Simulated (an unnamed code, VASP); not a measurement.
# Cross-check of K2LiAlH6 between VASP and the unnamed code, part 2 of 2

Wanted: the spread between two codes on one cell, functional and k mesh. The cell is taken from a series of runs on this material, whose earlier steps may have relaxed, scaled, displaced or heated it; both programs get it as it stands.

VASP 6.6.1 and the unnamed code.

So far: The starting structure; VASP: relaxation of cell and atoms, PBE with D4.

## Step 3: unnamed code: relaxation of cell and atoms, PBE with D4

Level of this step: the unnamed code beside VASP: Kohn-Sham DFT, plane waves, PBE with D4 (unnamed code).

The unnamed code runs on its default PAW (the set named soft_2) files.

The same cell, functional, mesh and smearing now go to the unnamed code, which takes its cutoff from its data sets.

input.yaml

```yaml
crystal:
  lattice:
    - [0.0, 3.8803495304, 3.8803495304]
    - [3.8803495304, 0.0, 3.8803495304]
    - [3.8803495304, 3.8803495304, 0.0]
  atoms:
    - { symbol: K, position: [0.75, 0.75, 0.75] }
    - { symbol: K, position: [0.25, 0.25, 0.25] }
    - { symbol: Li, position: [0.5, 0.5, 0.5] }
    - { symbol: Al, position: [0.0, 0.0, 0.0] }
    - { symbol: H, position: [0.77210736, 0.22789264, 0.22789264] }
    - { symbol: H, position: [0.77210736, 0.22789264, 0.77210736] }
    - { symbol: H, position: [0.22789264, 0.77210736, 0.77210736] }
    - { symbol: H, position: [0.22789264, 0.77210736, 0.22789264] }
    - { symbol: H, position: [0.22789264, 0.22789264, 0.77210736] }
    - { symbol: H, position: [0.77210736, 0.77210736, 0.22789264] }
kpoints:
  mp_grid: { grid: [6, 6, 6] }
hamiltonian:
  xc: pbe
  dispersion: d4
scf:
  occupations: { method: gaussian, width: 0.02 }
output:
  forces: true
  stress: true
  eigenvalues: true
relax:
  adjacent_minimum: "off"
  f_tol: 0.005
  max_steps: 60
  cell: { stress_tol: 0.03 }
```

Command:

```bash
$ dft run input.yaml --threads 8 --pin off --max-ram 16384MiB --backend cpu --events-out ev --progress --plain --runs-dir out
```

Numbers of over 12 decimals in the logs are rounded to 6 here.

Output:

```text
Engine: dft, aarch64-unknown-linux-gnu
Pseudopotentials: kind: paw
Pseudopotential: K, paw, valence charge 9, recommended cutoff 420 eV (normal), K.paw
Pseudopotential: Li, paw, valence charge 3, recommended cutoff 420 eV (normal), Li.paw
Pseudopotential: Al, paw, valence charge 3, recommended cutoff 420 eV (normal), Al.paw
Pseudopotential: H, paw, valence charge 1, recommended cutoff 420 eV (normal), H.paw
Functional definition: PBE
  parameter kappa = 0.804
  parameter beta = 0.066725
  exchange = pbe_x(kappa = kappa, mu = beta*pi^2/3)
  correlation = pbe_c(beta = beta)
Crystal: 10 atoms, lattice volume = 116.854 Å³
Basis set: ecut = 420 eV, 2277 PW (Γ), exchange–correlation on 80×80×80 points (8 copies of the dense FFT grid, shifted against one another)
Bands: 25, of which v1, the nominal top of the filled ones, is band 15 counted from 1 (14 counted from 0)
Symmetry: 48 space group operations
Space group: Fm-3m (ITA 225), of the structure as read, at distance tolerance 4.9e-5 Å
k-points: 16 of 216
Non-local potential: K, projectors of the file, l = 0: 3, l = 1: 2, l = 2: 2
Non-local potential: Li, projectors of the file, l = 0: 3, l = 1: 2, l = 2: 1
Non-local potential: Al, projectors of the file, l = 0: 2, l = 1: 2, l = 2: 1
Non-local potential: H, projectors of the file, l = 0: 2, l = 1: 1
PAW form: soft (Blöchl's): semilocal exchange-correlation on the pseudo side does not see the compensation charge
PAW one-centre angular grid: K, 110 points (default); XC on 64 Gauss nodes
PAW one-centre angular grid: Li, 110 points (default); XC on 64 Gauss nodes
PAW one-centre angular grid: Al, 110 points (default); XC on 64 Gauss nodes
PAW one-centre angular grid: H, 110 points (default); XC on 64 Gauss nodes
Initial density: superposition of atomic densities (neutral atoms: chi_scale 0, normalization atom), corrected by the library's trained network
Initial wavefunctions: pseudopotential atomic-orbital guess
Functional: x = pbe(κ = 0.804, μ = 0.219515), c = pbe(β = 0.066725)
SCF iter   1: F=—  HF=-3916.554579 eV  |F-HF|=—  |Δ(HF+E_count)|=         —  Δρ=1.05e-3  dr2=2.06e-3  ethr=1.77e-3  ⟨swp⟩=6.8  Hψ=2163  notcnv=0  defer=5
preconditioner: auto → none  [insulator: Δε(μ)=2.535 eV  Ē_g=14.108 eV  σ=0.020 eV  W_gap=1.00  n_scr=14 (ndim 8)  ℏωp=16.8 eV  f_vac=0.000  D(μ)=0.00/eV (n_scr^D=0)  ε∞_Penn≈2.4]
SCF iter   2: F=—  HF=-3916.553033 eV  |F-HF|=—  |Δ(HF+E_count)|=   1.55e-3  Δρ=4.54e-4  dr2=2.11e-4  ethr=6.88e-6  ⟨swp⟩=2.8  Hψ=831  notcnv=0  defer=45
SCF iter   3: F=—  HF=-3916.553124 eV  |F-HF|=—  |Δ(HF+E_count)|=   9.15e-5  Δρ=2.07e-4  dr2=3.44e-5  ethr=7.04e-7  ⟨swp⟩=2.4  Hψ=476  notcnv=0  defer=45
SCF iter   4: F=—  HF=-3916.553179 eV  |F-HF|=—  |Δ(HF+E_count)|=   5.49e-5  Δρ=2.54e-5  dr2=5.44e-7  ethr=1.15e-7  ⟨swp⟩=2.0  Hψ=451  notcnv=0  defer=45
iter 5 did not close the SCF: its close was put off for the readings that it lacked (scf_convergence_deferred on its scf_iter line)
SCF iter   5: F=-3916.553180 eV  HF=-3916.553180 eV  |F-HF|=6.68e-8  |Δ(HF+E_count)|=   1.04e-6  Δρ=5.70e-6  dr2=1.95e-8  ethr=1.81e-9  ⟨swp⟩=2.0  Hψ=572  notcnv=0  defer=45
SCF iter   6: F=-3916.553180 eV  HF=-3916.553180 eV  |F-HF|=1.13e-9  |Δ(HF+E_count)|=   7.47e-8  Δρ=8.78e-7  dr2=4.96e-10  ethr=6.49e-11  ⟨swp⟩=7.8  Hψ=1874  notcnv=0
SCF 1 converged in 6 iterations: F = -3916.553180 eV  dr2 = 4.96e-10
  greatest PAW one-centre occupation: 1.000 electrons in one spin orbital (limit 2), on the Li atom at site 2 (counted from 0), in its partial waves of l = 0
relax step   1: F+E_penalty+E_count = -3916.55318012 eV  Δ(F+E_penalty+E_count) = +0.000e0 eV  max|allowed force component| = 1.367e-1 eV/Å  Δτ_max = 0.0000 Å  P = +0.240 GPa  Ω = 116.854 Å³  (6 SCF iters, dr2 threshold 1.00e-7 eV, accepted)
[...]
relax step   2: F+E_penalty+E_count = -3916.56030611 eV  Δ(F+E_penalty+E_count) = -7.126e-3 eV  max|allowed force component| = 3.089e-2 eV/Å  Δτ_max = 0.0249 Å  P = +0.137 GPa  Ω = 115.411 Å³  energy of the carried Pulay correction = +9.823e-4 eV  (5 SCF iters, dr2 threshold 1.00e-6 eV, accepted)
[...]
relax step   3: F+E_penalty+E_count = -3916.56071983 eV  Δ(F+E_penalty+E_count) = -4.137e-4 eV  max|allowed force component| = 1.053e-3 eV/Å  Δτ_max = 0.0063 Å  P = +0.021 GPa  Ω = 116.172 Å³  energy of the carried Pulay correction = +4.631e-4 eV  (6 SCF iters, dr2 threshold 5.96e-8 eV, accepted)
[...]
relax step   4: F+E_penalty+E_count = -3916.56032067 eV  Δ(F+E_penalty+E_count) = +3.992e-4 eV  max|allowed force component| = 1.023e-3 eV/Å  Δτ_max = 0.0000 Å  P = +0.018 GPa  Ω = 116.172 Å³  stress off target by 1.81e-2 GPa  SCF on the basis re-selected at this cell (its energy is not comparable with the rows above)  (4 SCF iters)
basis re-selected at this cell: Δ(F+E_penalty+E_count) = +3.992e-4 eV, ΔP = -0.003 GPa vs the last step (what re-selecting the basis moved, of the pressure what is left beyond the Pulay correction that the steps carried, after the strain that the cell walked since its last selection, with what the two solves' SCF thresholds leave and, on support functions, any second-order correction that the steps lacked; it is no m [...]
SCF converged after 4 iterations
Free energy (F): -3916.560321 eV
Harris-Foulkes:  -3916.560321 eV  (|F-HF|=1.31e-10)
Internal energy: -3916.560321 eV  (E = F + TS)
E sigma→0 (E₀):  -3916.560321 eV
Fermi energy:    4.260015 eV
--- Per-component energies (eV) ---
  E_band       = -299.079132
  E_kinetic    = 639.558898
  E_local      = -1287.665059  (includes V_loc(G=0)·N_el)
  E_nonlocal   = 10.154143
  E_hartree    = 431.391107
  E_xc         = -377.549554
  E_vxc        = -446.012155  (∫ρ·V_xc dr)
  E_paw        = -2055.038776  (= ΣΔE_a)
  E_vpaw       = -77.889729  (= ΣTr[D̂ρ^β])
  E_aug_tail   = -0.007419  (compensation charges beyond the density's cutoff)
  E_ewald      = -1276.521434
  E_disp       = -0.882227  (pairwise vdW)
  E_smearing   = -0.000000  (= −TS)
  E_closure    = -0.000000  (closes the sum)
  Σ components = -3916.560321   (vs F -3916.560321, Δ=0.00e0)
--- Forces (eV/Å), atoms counted from 1 ---
  atom   1  K      0.00000000    -0.00000000    -0.00000000
  atom   2  K     -0.00000000    -0.00000000     0.00000000
  atom   3  Li     0.00000000    -0.00000000    -0.00000000
  atom   4  Al     0.00000000    -0.00000000    -0.00000000
  atom   5  H      0.00102325    -0.00000000     0.00000000
  atom   6  H      0.00000000    -0.00102325     0.00000000
  atom   7  H     -0.00102325     0.00000000    -0.00000000
  atom   8  H      0.00000000     0.00102325    -0.00000000
  atom   9  H      0.00000000    -0.00000000     0.00102325
  atom  10  H     -0.00000000     0.00000000    -0.00102325
  max |Σ_I F_I| component: 5.21e-18 eV/Å
--- Stress (GPa, compression-positive) ---
        0.018057      -0.000000      -0.000000
       -0.000000       0.018057      -0.000000
       -0.000000       0.000000       0.018057
  P = ⅓ Tr σ = 0.0181 GPa (0.181 kbar)
--- Band table (eV; the first three rows and the last of 16) ---
  k-point 0: bands = [... 11 lower, 0.2028, 0.2028, 2.4893, 2.4893, 5.5175, 8.5300, 8.5300, 8.5300, ... 6 higher]
  k-point 1: bands = [... 11 lower, 0.3080, 0.3080, 2.3549, 2.3549, 5.8953, 8.1267, 8.8523, 8.9147, ... 6 higher]
  k-point 2: bands = [... 11 lower, 0.5639, 0.5639, 2.0537, 2.0537, 6.3742, 7.5466, 9.0145, 9.1837, ... 6 higher]
  k-point 15: bands = [... 11 lower, 0.2275, 0.2466, 1.4052, 2.5138, 7.3607, 8.4199, 8.4497, 8.5955, ... 6 higher]
--- Relaxed structure (3 steps of the walk, 3 accepted, 1 SCFs on fresh bases) ---
  F+E_penalty+E_count = -3916.56032067 eV   max|allowed force component| = 1.023e-3 eV/Å   (the final SCF, on the basis selected at the relaxed cell)
  cell:  # Å, volume = 116.1715 Å³
    - [0.0, 3.872784, 3.872784]
    - [3.872784, 0, 3.872784]
    - [3.872784, 3.872784, 0]
  atoms:
    - { symbol: K, position: [0.75, 0.75, 0.75] }
    - { symbol: K, position: [0.25, 0.25, 0.25] }
    - { symbol: Li, position: [0.5, 0.5, 0.5] }
    - { symbol: Al, position: [-1.341160219500628e-19, -1.7882136260008364e-19, 1.7882136260008377e-19] }
    - { symbol: H, position: [0.769713, 0.230287, 0.230287] }
    - { symbol: H, position: [0.769713, 0.230287, 0.769713] }
    - { symbol: H, position: [0.230287, 0.769713, 0.769713] }
    - { symbol: H, position: [0.230287, 0.769713, 0.230287] }
    - { symbol: H, position: [0.230287, 0.230287, 0.769713] }
    - { symbol: H, position: [0.769713, 0.769713, 0.230287] }
```

Run time: 2.3 s. Hardware: 8 threads of Arm Neoverse V2, shared host; peak memory 0.49 GiB.

Reading the cycles: dr2 is the Hartree energy of the density residual (eV), the measure of convergence; HF is the Harris–Foulkes estimate of the energy, which meets the free energy F at convergence.

## Step 4: Differences

Known differences besides the potentials themselves: the cutoff is 420 eV in the unnamed code and 600 eV in VASP; the unnamed code adds a Pulay correction to the stress that steers its cell, VASP none. Total energies have different zeros and are not compared.

Compared:

```
                                         quantity  unnamed   VASP  difference
                                      volume (Å³)  116.17  116.41     -0.20 %
edge a after relaxation, in the typed setting (Å)   5.477   5.481     -0.07 %
```

## Step 5: Results

| Item | Value |
| --- | --- |
| difference in volume (relaxation of cell and atoms, PBE with D4) | -0.20 % |

The difference in volume is -0.20 % (relaxation of cell and atoms, PBE with D4), within the 1.2 % picked in this series as the mark of a large difference, as far as the stopping tolerances let one tell. How closely two codes agree says nothing of how well the functional describes the real material.

[Lines on the potential files, build, host, timing and source positions are cut from VASP's logs without a mark.]

[Logs are printed without paths, hosts, clocks, repeated set-up lines and the standing remarks that a program may print on its own settings, such as how far it seeks lower states.]

[Hosts, paths, dates, database ids (printed as entryN), source tags and the programs' standing remarks are cut or masked in the printed files.]

[VASP runs that did not converge can be left out without a line of their own.]
